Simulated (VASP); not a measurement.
# NbPd3 (I4/mmm) in VASP: a series of runs

The runs below take NbPd3 through single point, with r2SCAN.

Everything below comes from runs of VASP 6.6.1. Logs are shortened: lines on timing, memory, paths and dates and some standing lists are left out, and cuts for length are marked.

## Step 1: The cell of the first run

It takes space group I4/mmm (No. 139, tetragonal). The conventional cell has a = 3.877 Å, b = 3.877 Å, c = 7.979 Å, α = 90.00°, β = 90.00°, γ = 90.00°. Nb (site symmetry 4/mmm) has 12 Pd at 2.74 to 2.78 Å within 3.6 Å. Within 3.6 Å of Pd (site symmetry -4m2) lie 8 Pd at 2.74 to 2.78 Å and 4 Nb at 2.78 Å. Pd (site symmetry 4/mmm) has 4 Nb at 2.74 Å and 8 Pd at 2.78 Å within 3.6 Å.

## Step 2: Single point, r2SCAN

Contents of POSCAR:

```
NbPd3
1.0
   -1.9384432200      1.9384432200      3.9893975100
    1.9384432200     -1.9384432200      3.9893975100
    1.9384432200      1.9384432200     -3.9893975100
Nb Pd
1 3
Direct
    0.0000000000      0.0000000000      0.0000000000
    0.7500000000      0.2500000000      0.5000000000
    0.2500000000      0.7500000000      0.5000000000
    0.5000000000      0.5000000000      0.0000000000
```

Contents of INCAR.step1:

```
PREC = Accurate
ENCUT = 520
ISMEAR = -1
SIGMA = 0.1
LREAL = F
LASPH = T
NELM = 80
NBANDS = 30
GGA = PE
ALGO = Normal
EDIFF = 1E-4
LWAVE = T
LCHARG = F
```

Contents of INCAR.step2:

```
PREC = Accurate
ENCUT = 520
EDIFF = 1E-6
ISMEAR = -1
SIGMA = 0.1
LREAL = F
LASPH = T
NELM = 80
ALGO = Normal
ISIF = 2
LWAVE = F
LCHARG = F
METAGGA = R2SCAN
LMIXTAU = T
NBANDS = 30
ISTART = 1
```

Contents of KPOINTS:

```
regular mesh
0
Gamma
  11 11 11
```

Potentials or basis: VASP PAW PBE potentials, release 64 (Nb_sv, Pd).

Launch:

```console
$ cat potpaw_PBE.64/Nb_sv/POTCAR potpaw_PBE.64/Pd/POTCAR > POTCAR
$ cp INCAR.step1 INCAR
$ mpirun -np 1 vasp_std > vasp.out
$ cp INCAR.step2 INCAR
$ mpirun -np 1 vasp_std > vasp.out
```

OUTCAR:

```text
PREC = Accurate
   ENCUT = 520
   EDIFF = 1E-6
   ISMEAR = -1
   LREAL = F
   LASPH = T
   NELM = 80
   ISIF = 2
   METAGGA = R2SCAN
   ISTART = 1

 ion  position               nearest neighbor table
   1  0.000  0.000  0.000-   4 2.74   4 2.74   4 2.74   4 2.74   3 2.78   2 2.78   3 2.78   3 2.78
                             2 2.78   2 2.78   3 2.78   2 2.78
   2  0.750  0.250  0.500-   3 2.74   3 2.74   3 2.74   3 2.74   4 2.78   1 2.78   4 2.78   1 2.78
                             4 2.78   4 2.78   1 2.78   1 2.78
   3  0.250  0.750  0.500-   2 2.74   2 2.74   2 2.74   2 2.74   4 2.78   1 2.78   4 2.78   4 2.78
                             1 2.78   1 2.78   4 2.78   1 2.78
   4  0.500  0.500  0.000-   1 2.74   1 2.74   1 2.74   1 2.74   3 2.78   2 2.78   3 2.78   2 2.78
                             3 2.78   3 2.78   2 2.78   2 2.78

  LATTYP: Found a body centered tetragonal cell.
 ALAT       =     3.8768864400
 C/A-ratio  =     2.0580419735

  Lattice vectors:

 A1 = (  -1.9384432200,   1.9384432200,   3.9893975100)
 A2 = (   1.9384432200,  -1.9384432200,   3.9893975100)
 A3 = (   1.9384432200,   1.9384432200,  -3.9893975100)

Analysis of symmetry for initial positions (statically):
=====================================================================
 Subroutine PRICEL returns:
 Original cell was already a primitive cell.

 Routine SETGRP: Setting up the symmetry group for a
 body centered tetragonal supercell.

 Subroutine GETGRP returns: Found 16 space group operations
 (whereof 16 operations were pure point group operations)
 out of a pool of 16 trial point group operations.

The static configuration has the point symmetry D_4h.

Analysis of symmetry for dynamics (positions and initial velocities):
=====================================================================
 Subroutine PRICEL returns:
 Original cell was already a primitive cell.

 Routine SETGRP: Setting up the symmetry group for a
 body centered tetragonal supercell.

 Subroutine GETGRP returns: Found 16 space group operations
 (whereof 16 operations were pure point group operations)
 out of a pool of 16 trial point group operations.

The dynamic configuration has the point symmetry D_4h.

 Subroutine INISYM returns: Found 16 space group operations
 (whereof 16 operations are pure point group operations),
 and found     1 'primitive' translations

----------------------------------------------------------------------------------------

                                     Primitive cell

  volume of cell :      59.9616

  direct lattice vectors                    reciprocal lattice vectors
    -1.938443220  1.938443220  3.989397510     0.000000000  0.257938945  0.125332208
     1.938443220 -1.938443220  3.989397510     0.257938945  0.000000000  0.125332208
     1.938443220  1.938443220 -3.989397510     0.257938945  0.257938945  0.000000000

  length of vectors
     4.840497570  4.840497570  4.840497570     0.286776328  0.286776328  0.364780755

  position of ions in fractional coordinates (direct lattice)
     0.000000000  0.000000000  0.000000000
     0.750000000  0.250000000  0.500000000
     0.250000000  0.750000000  0.500000000
     0.500000000  0.500000000  0.000000000

  ion indices of the primitive-cell ions
   primitive index   ion index
                 1           1
                 2           2
                 3           3
                 4           4

----------------------------------------------------------------------------------------

 KPOINTS: regular mesh

Automatic generation of k-mesh.
 Grid dimensions read from file:
 generate k-points for:   11   11   11

 Generating k-lattice:

  Cartesian coordinates                     Fractional coordinates (reciprocal lattice)
     0.000000000  0.023448995  0.011393837     0.090909091  0.000000000  0.000000000
     0.023448995  0.000000000  0.011393837     0.000000000  0.090909091  0.000000000
     0.023448995  0.023448995  0.000000000     0.000000000  0.000000000  0.090909091

  Length of vectors
     0.026070575  0.026070575  0.033161887

  Shift w.r.t. Gamma in fractional coordinates (k-lattice)
     0.000000000  0.000000000  0.000000000

 Subroutine IBZKPT returns following result:
 ===========================================

 Found    126 irreducible k-points:

 Following reciprocal coordinates:
            Coordinates               Weight
  0.000000  0.000000  0.000000      1.000000
  0.090909 -0.000000  0.000000      8.000000
  0.181818  0.000000  0.000000      8.000000
  0.272727 -0.000000  0.000000      8.000000
  0.363636 -0.000000  0.000000      8.000000
  0.454545 -0.000000  0.000000      8.000000
[... 16 lines left out ...]
 -0.272727  0.181818 -0.000000     16.000000
 -0.181818  0.181818  0.000000      4.000000
 [... further k-points ...]
   k-points           NKPTS =    126   k-points in BZ     NKDIM =    126   number of bands    NBANDS=     30
   number of dos      NEDOS =    301   number of ions     NIONS =      4
   total plane-waves  NPLWV =  46656
   dimension x,y,z NGX =    36 NGY =   36 NGZ =   36
   dimension x,y,z NGXF=    72 NGYF=   72 NGZF=   72
   ions per type =               1   3
   NGX,Y,Z   is equivalent  to a cutoff of  12.36, 12.36, 12.36 a.u.
   NGXF,Y,Z  is equivalent  to a cutoff of  24.73, 24.73, 24.73 a.u.
 SYSTEM =  unknown system
   PREC   = accura    normal or accurate (medium, high low for compatibility)
   ISTART =      1    job   : 0-new  1-cont  2-samecut
   ICHARG =      0    charge: 1-file 2-atom 10-const
   ISPIN  =      1    spin polarized calculation?
   LNONCOLLINEAR =      F non collinear calculations
   LSORBIT =      F    spin-orbit coupling
   LASPH  =      T    aspherical Exc in radial PAW
   ENCUT  =  520.0 eV  38.22 Ry    6.18 a.u.   9.00  9.00  9.00*2*pi/ulx,y,z
   NELM   =     80;   NELMIN=  2; NELMDL=  0     # of ELM steps
   EDIFF  = 0.1E-05   stopping-criterion for ELM
   LREAL  =      F    real-space projection
   EDIFFG = 0.1E-04   stopping-criterion for IOM
   NSW    =      0    number of steps for IOM
   IBRION =     -1    ionic relax: 0-MD 1-quasi-New 2-CG
   NFREE  =      0    steps in history (QN), initial steepest desc. (CG)
   ISIF   =      2    stress and relaxation
   ISYM   =      2    0-nonsym 1-usesym 2-fastsym
   POTIM  = 0.5000    time-step for ionic-motion
   TEBEG  =    0.0;   TEEND  =   0.0 temperature during run
   PSTRESS=    0.0 pullay stress
   NELECT =      43.0000    total number of electrons
   NUPDOWN=      -1.0000    fix difference up-down
   EMIN   =  10.00;   EMAX   =-10.00  energy-range for DOS
   EFERMI =   0.00;   METHOD = LEGACY
   ISMEAR =    -1;   SIGMA  =   0.10  broadening in eV -4-tet -1-fermi 0-gaus
   EFERMI_NEDOS =   21; number of points for ismear=-14 and -15
   IALGO  =     38    algorithm
   IMIX   =      4    mixing-type and parameters
     AMIX     =   0.40;   BMIX     =  1.00
     AMIX_MAG =   1.60;   BMIX_MAG =  1.00
  volume/ion in A,a.u.               =      14.99       101.16
  Fermi-wavevector in a.u.,A,eV,Ry     =   1.465345  2.769100 29.214911  2.147235
  Thomas-Fermi vector in A             =   2.581213
   LORBIT       =      0    0 simple, 1 ext, 2 COOP (PROOUT), +10 PAW based schemes
   METAGGA = R2SCAN    functional components
   LHFCALC =     F    Hartree Fock is set to
   AEXX    =    0.0000 exact exchange contribution
   IVDW    =     0    specifies the selected vdW correction
   LEPSILON=     F    determine dielectric tensor
   LRPA    =     F    only Hartree local field effects (RPA)
 non-spin polarized calculation
  energy-cutoff  :      520.00
  volume of cell :       59.96
 maximum number of plane-waves:      1630
   NGX = 17   NGY = 17   NGZ = 17

 number of electron      43.0000008 magnetization

 Free energy of the ion-electron system (eV)
  ---------------------------------------------------
  ext. energy  EPLUGINS =         0.00000000
  ---------------------------------------------------
  free energy    TOTEN  =       -95.49139482 eV

  energy without entropy =      -95.43293112  energy(sigma->0) =      -95.46216297

 E-fermi :  11.4290     XC(G=0): -14.3454

 val. band max:       11.4151821223   @ k =   0.3636   0.3636   0.0000
 cond. band min:      11.4322267766   @ k =  -0.4545   0.3636   0.0000
 fundamental gap:      0.0170446543
 Fermi energy:        11.4289797398

 k-point     1 :       0.0000    0.0000    0.0000
  band No.  band energies     occupation
      1     -46.2500      2.00000
      2     -21.5554      2.00000
      3     -21.5553      2.00000
      4     -21.5412      2.00000
      5       3.3921      2.00000
      6       5.0714      2.00000
[... 22 lines left out ...]
     29      20.9138      0.00000
     30      21.2693      0.00000

 k-point     2 :       0.0909   -0.0000    0.0000
  band No.  band energies     occupation
      1     -46.2497      2.00000
      2     -21.5597      2.00000
      3     -21.5559      2.00000
      4     -21.5415      2.00000
      5       3.5318      2.00000
      6       5.1608      2.00000
[... 22 lines left out ...]
     29      20.4094      0.00000
     30      21.6808      0.00000

 k-point     3 :       0.1818    0.0000    0.0000
  band No.  band energies     occupation
      1     -46.2489      2.00000
      2     -21.5715      2.00000
      3     -21.5573      2.00000
      4     -21.5423      2.00000
      5       3.9347      2.00000
      6       5.4186      2.00000
[... 22 lines left out ...]
     29      20.6376      0.00000
     30      22.0532      0.00000

 k-point     4 :       0.2727   -0.0000    0.0000
  band No.  band energies     occupation
      1     -46.2479      2.00000
      2     -21.5868      2.00000
      3     -21.5592      2.00000
      4     -21.5433      2.00000
      5       4.5494      2.00000
      6       5.8074      2.00000
[... 616 lines left out ...]
     29      19.8978      0.00000
     30      20.3824      0.00000

 k-point    23 :      -0.2727    0.1818   -0.0000
  band No.  band energies     occupation
      1     -46.2474      2.00000
      2     -21.5885      2.00000
      3     -21.5685      2.00000
      4     -21.5416      2.00000
      5       4.7286      2.00000
      6       5.7613      2.00000
[... 22 lines left out ...]
     29      19.8405      0.00000
     30      20.2070      0.00000

 k-point    24 :      -0.1818    0.1818    0.0000
  band No.  band energies     occupation
      1     -46.2482      2.00000
      2     -21.5782      2.00000
      3     -21.5654      2.00000
      4     -21.5413      2.00000
      5       4.2424      2.00000
      6       5.5224      2.00000
[... 22 lines left out ...]
     29      19.6525      0.00000
     30      19.8236      0.00000

 [... further k-points ...]

------------------------ aborting loop because EDIFF is reached ----------------------------------------

  FORCE on cell =-STRESS in cart. coord.  units (eV):
  Direction    XX          YY          ZZ          XY          YZ          ZX
  --------------------------------------------------------------------------------------
  -------------------------------------------------------------------------------------
  Total        1.8477010      1.8477010      1.7489555      0.0000000     -0.0000000      0.0000000
  in kB       49.3706457     49.3706457     46.7321609      0.0000000     -0.0000000      0.0000000
  external PRESSURE =      48.4911508 kB  Pullay stress =       0.0000000 kB

 VOLUME and BASIS-vectors are now :
 -----------------------------------------------------------------------------
  energy-cutoff  :      520.00
  volume of cell :       59.96
      direct lattice vectors                 reciprocal lattice vectors
    -1.938443220  1.938443220  3.989397510     0.000000000  0.257938945  0.125332208
     1.938443220 -1.938443220  3.989397510     0.257938945  0.000000000  0.125332208
     1.938443220  1.938443220 -3.989397510     0.257938945  0.257938945  0.000000000

 POSITION                                       TOTAL-FORCE (eV/Angst)
 -----------------------------------------------------------------------------------
      0.00000      0.00000      0.00000        -0.000000      0.000000     -0.000000
      0.00000      1.93844      1.99470        -0.000000      0.000000      0.000000
      1.93844      0.00000      1.99470         0.000000     -0.000000     -0.000000
      0.00000      0.00000      3.98940        -0.000000      0.000000     -0.000000
 -----------------------------------------------------------------------------------
    total drift:                               -0.000000      0.000000      0.000000

  FREE ENERGIE OF THE ION-ELECTRON SYSTEM (eV)
  ---------------------------------------------------
  free  energy   TOTEN  =       -95.4913948175 eV

  energy  without entropy=      -95.4329311201  energy(sigma->0) =      -95.46216297
```

Wall time 12 min (1 thread of Intel Xeon Platinum 8259CL at 2.50GHz (Skylake/Cascade Lake), shared host); peak memory 0.35 GiB.

What came out:

| Quantity | Value |
| --- | --- |
| Free energy | -95.4914 eV |
| Pressure | 4.8 GPa |
| Band gap on the k mesh | zero (an odd number of electrons rules out a gap without spin polarisation) |

Levels at points of the mesh, in eV from the Fermi level:
```csv
k point,band 17,band 18,band 19,band 20,band 21,band 22,band 23,band 24,band 25,band 26
"(0.00, 0.00, 0.00)",-2.45,-2.23,-1.62,-0.42,0.74,1.16,1.36,1.36,2.65,3.05
```

Caveat: the cell stands under pressure; the PAW data sets were made with another functional, which shifts forces and pressure a little.

## Step 3: Single point, r2SCAN

This run uses another cell than the first one, of 15.30 Å³/atom.

Contents of POSCAR:

```
NbPd3
1.0
   -1.9515412100      1.9515412100      4.0163537200
    1.9515412100     -1.9515412100      4.0163537200
    1.9515412100      1.9515412100     -4.0163537200
Nb Pd
1 3
Direct
    0.0000000000      0.0000000000      0.0000000000
    0.7500000000      0.2500000000      0.5000000000
    0.2500000000      0.7500000000      0.5000000000
    0.5000000000      0.5000000000      0.0000000000
```

Contents of INCAR.step1:

```
SYSTEM = NbPd3
ALGO = Normal
EDIFF = 1E-4
ENCUT = 520
GGA = PE
ISMEAR = -1
LASPH = .True.
LCHARG = .False.
LREAL = .False.
LWAVE = .True.
NBANDS = 30
NELM = 100
PREC = Accurate
SIGMA = 0.1
```

Contents of INCAR.step2:

```
SYSTEM = NbPd3
ALGO = Normal
EDIFF = 1E-7
ENCUT = 520
ISIF = 2
ISMEAR = -1
ISTART = 1
LASPH = .True.
LCHARG = .False.
LMIXTAU = .True.
LREAL = .False.
LWAVE = .False.
METAGGA = R2SCAN
NBANDS = 30
NELM = 100
PREC = Accurate
SIGMA = 0.1
```

Contents of KPOINTS:

```
k-points
0
Gamma
  11 11 11
  0 0 0
```

Potentials or basis: VASP PAW PBE potentials, release 64 (Nb_sv, Pd).

Launch:

```console
$ cat potpaw_PBE.64/Nb_sv/POTCAR potpaw_PBE.64/Pd/POTCAR > POTCAR
$ cp INCAR.step1 INCAR
$ mpirun -np 1 vasp_std > vasp.out
$ cp INCAR.step2 INCAR
$ mpirun -np 1 vasp_std > vasp.out
```

Run time: 13 min. Hardware: 1 thread of Intel Xeon Platinum 8259CL at 2.50GHz (Skylake/Cascade Lake), shared host; peak memory 0.36 GiB.

Results (log left out):

```
Free energy            : -95.5107 eV
Pressure               : 0.2 GPa
Band gap on the k mesh : zero (an odd number of electrons rules out a gap without spin polarisation)
```

Stress tensor (GPa, compression positive):
```
0.26 0.00 0.00
0.00 0.26 0.00
0.00 0.00 0.04
```

Levels at points of the mesh, in eV from the Fermi level:
```
           k point  band 17  band 18  band 19  band 20  band 21  band 22  band 23  band 24  band 25  band 26
(0.00, 0.00, 0.00)    -2.39    -2.17    -1.59    -0.43     0.73     1.12     1.32     1.32     2.62     2.96
```

Caveat: the PAW data sets were made with another functional, which shifts forces and pressure a little.

## Step 4: Single point, r2SCAN

This run uses another cell than the first one, of 15.60 Å³/atom.

Contents of POSCAR:

```
NbPd3
1.0
   -1.9644657000      1.9644657000      4.0429528600
    1.9644657000     -1.9644657000      4.0429528600
    1.9644657000      1.9644657000     -4.0429528600
Nb Pd
1 3
Direct
    0.0000000000      0.0000000000      0.0000000000
    0.7500000000      0.2500000000      0.5000000000
    0.2500000000      0.7500000000      0.5000000000
    0.5000000000      0.5000000000      0.0000000000
```

Contents of INCAR.step1:

```
ALGO     = Normal         # electronic algorithm
EDIFF    = 1E-4           # SCF threshold, eV
ENCUT    = 520            # plane-wave cutoff, eV
GGA      = PE             # functional
ISMEAR   = -1             # smearing method
LASPH    = T              # aspherical terms in the spheres
LCHARG   = F              # write CHGCAR
LREAL    = F              # projectors in reciprocal space
LWAVE    = T              # write WAVECAR
NBANDS   = 30             # bands
NELM     = 80             # most SCF steps
PREC     = Accurate       # precision mode
SIGMA    = 0.1            # smearing width, eV
```

Contents of INCAR.step2:

```
ALGO     = Normal         # electronic algorithm
EDIFF    = 1E-6           # SCF threshold, eV
ENCUT    = 520            # plane-wave cutoff, eV
ISIF     = 2              # what is computed and relaxed
ISMEAR   = -1             # smearing method
ISTART   = 1            
LASPH    = T              # aspherical terms in the spheres
LCHARG   = T              # write CHGCAR
LELF     = T              # ELF
LMIXTAU  = T            
LREAL    = F              # projectors in reciprocal space
LVHAR    = T            
LWAVE    = F              # write WAVECAR
METAGGA  = R2SCAN         # meta-GGA
NBANDS   = 30             # bands
NELM     = 80             # most SCF steps
PREC     = Accurate       # precision mode
SIGMA    = 0.1            # smearing width, eV
```

Contents of KPOINTS:

```
k-points
0
Gamma
  11 11 11
```

Launch:

```console
$ cat potpaw_PBE.64/Nb_sv/POTCAR potpaw_PBE.64/Pd/POTCAR > POTCAR
$ cp INCAR.step1 INCAR
$ mpirun -np 1 vasp_std > vasp.out
$ cp INCAR.step2 INCAR
$ mpirun -np 1 vasp_std > vasp.out
```

Run time: 12 min. Hardware: 1 thread of Intel Xeon Platinum 8259CL at 2.50GHz (Skylake/Cascade Lake), shared host; peak memory 0.37 GiB.

Results (log left out):

```yaml
Free_energy: -95.4966 eV
Pressure: -3.9 GPa
Band_gap_on_the_k_mesh: zero (an odd number of electrons rules out a gap without spin polarisation)
```

Stress tensor (GPa, compression positive):
```
-3.87  0.00  0.00
 0.00 -3.87  0.00
 0.00  0.00 -4.06
```

Levels at points of the mesh, in eV from the Fermi level:
| k point | band 19 | band 20 | band 21 | band 22 | band 23 | band 24 |
| --- | --- | --- | --- | --- | --- | --- |
| (0.00, 0.00, 0.00) | -1.56 | -0.44 | 0.71 | 1.08 | 1.27 | 1.27 |

Caveat: the cell stands under tension; the PAW data sets were made with another functional, which shifts forces and pressure a little.

## Step 5: Summary

| cell | gap on the mesh (eV) | pressure (GPa) |
| --- | --- | --- |
| a = 4.840 Å, angles 132.8, 132.8, 69.0°, 4 atoms | none | 4.8 |
| a = 4.873 Å, angles 132.8, 132.8, 69.0°, 4 atoms | none | 0.2 |
| a = 4.905 Å, angles 132.8, 132.8, 69.0°, 4 atoms | none | -3.9 |

Alike in all rows: task single point; level r2SCAN; potentials or basis VASP PAW PBE potentials, release 64 (Nb_sv, Pd); no spin polarisation; k mesh 11 × 11 × 11; cutoff (eV) 520; smearing fermi-dirac 0.1 eV.

Caveats: the PAW data sets were made with another functional, which shifts forces and pressure a little; the cell stands under pressure (at least some runs); the cell stands under tension (at least some runs).

Absolute energies hang on the potentials; compare differences alone.
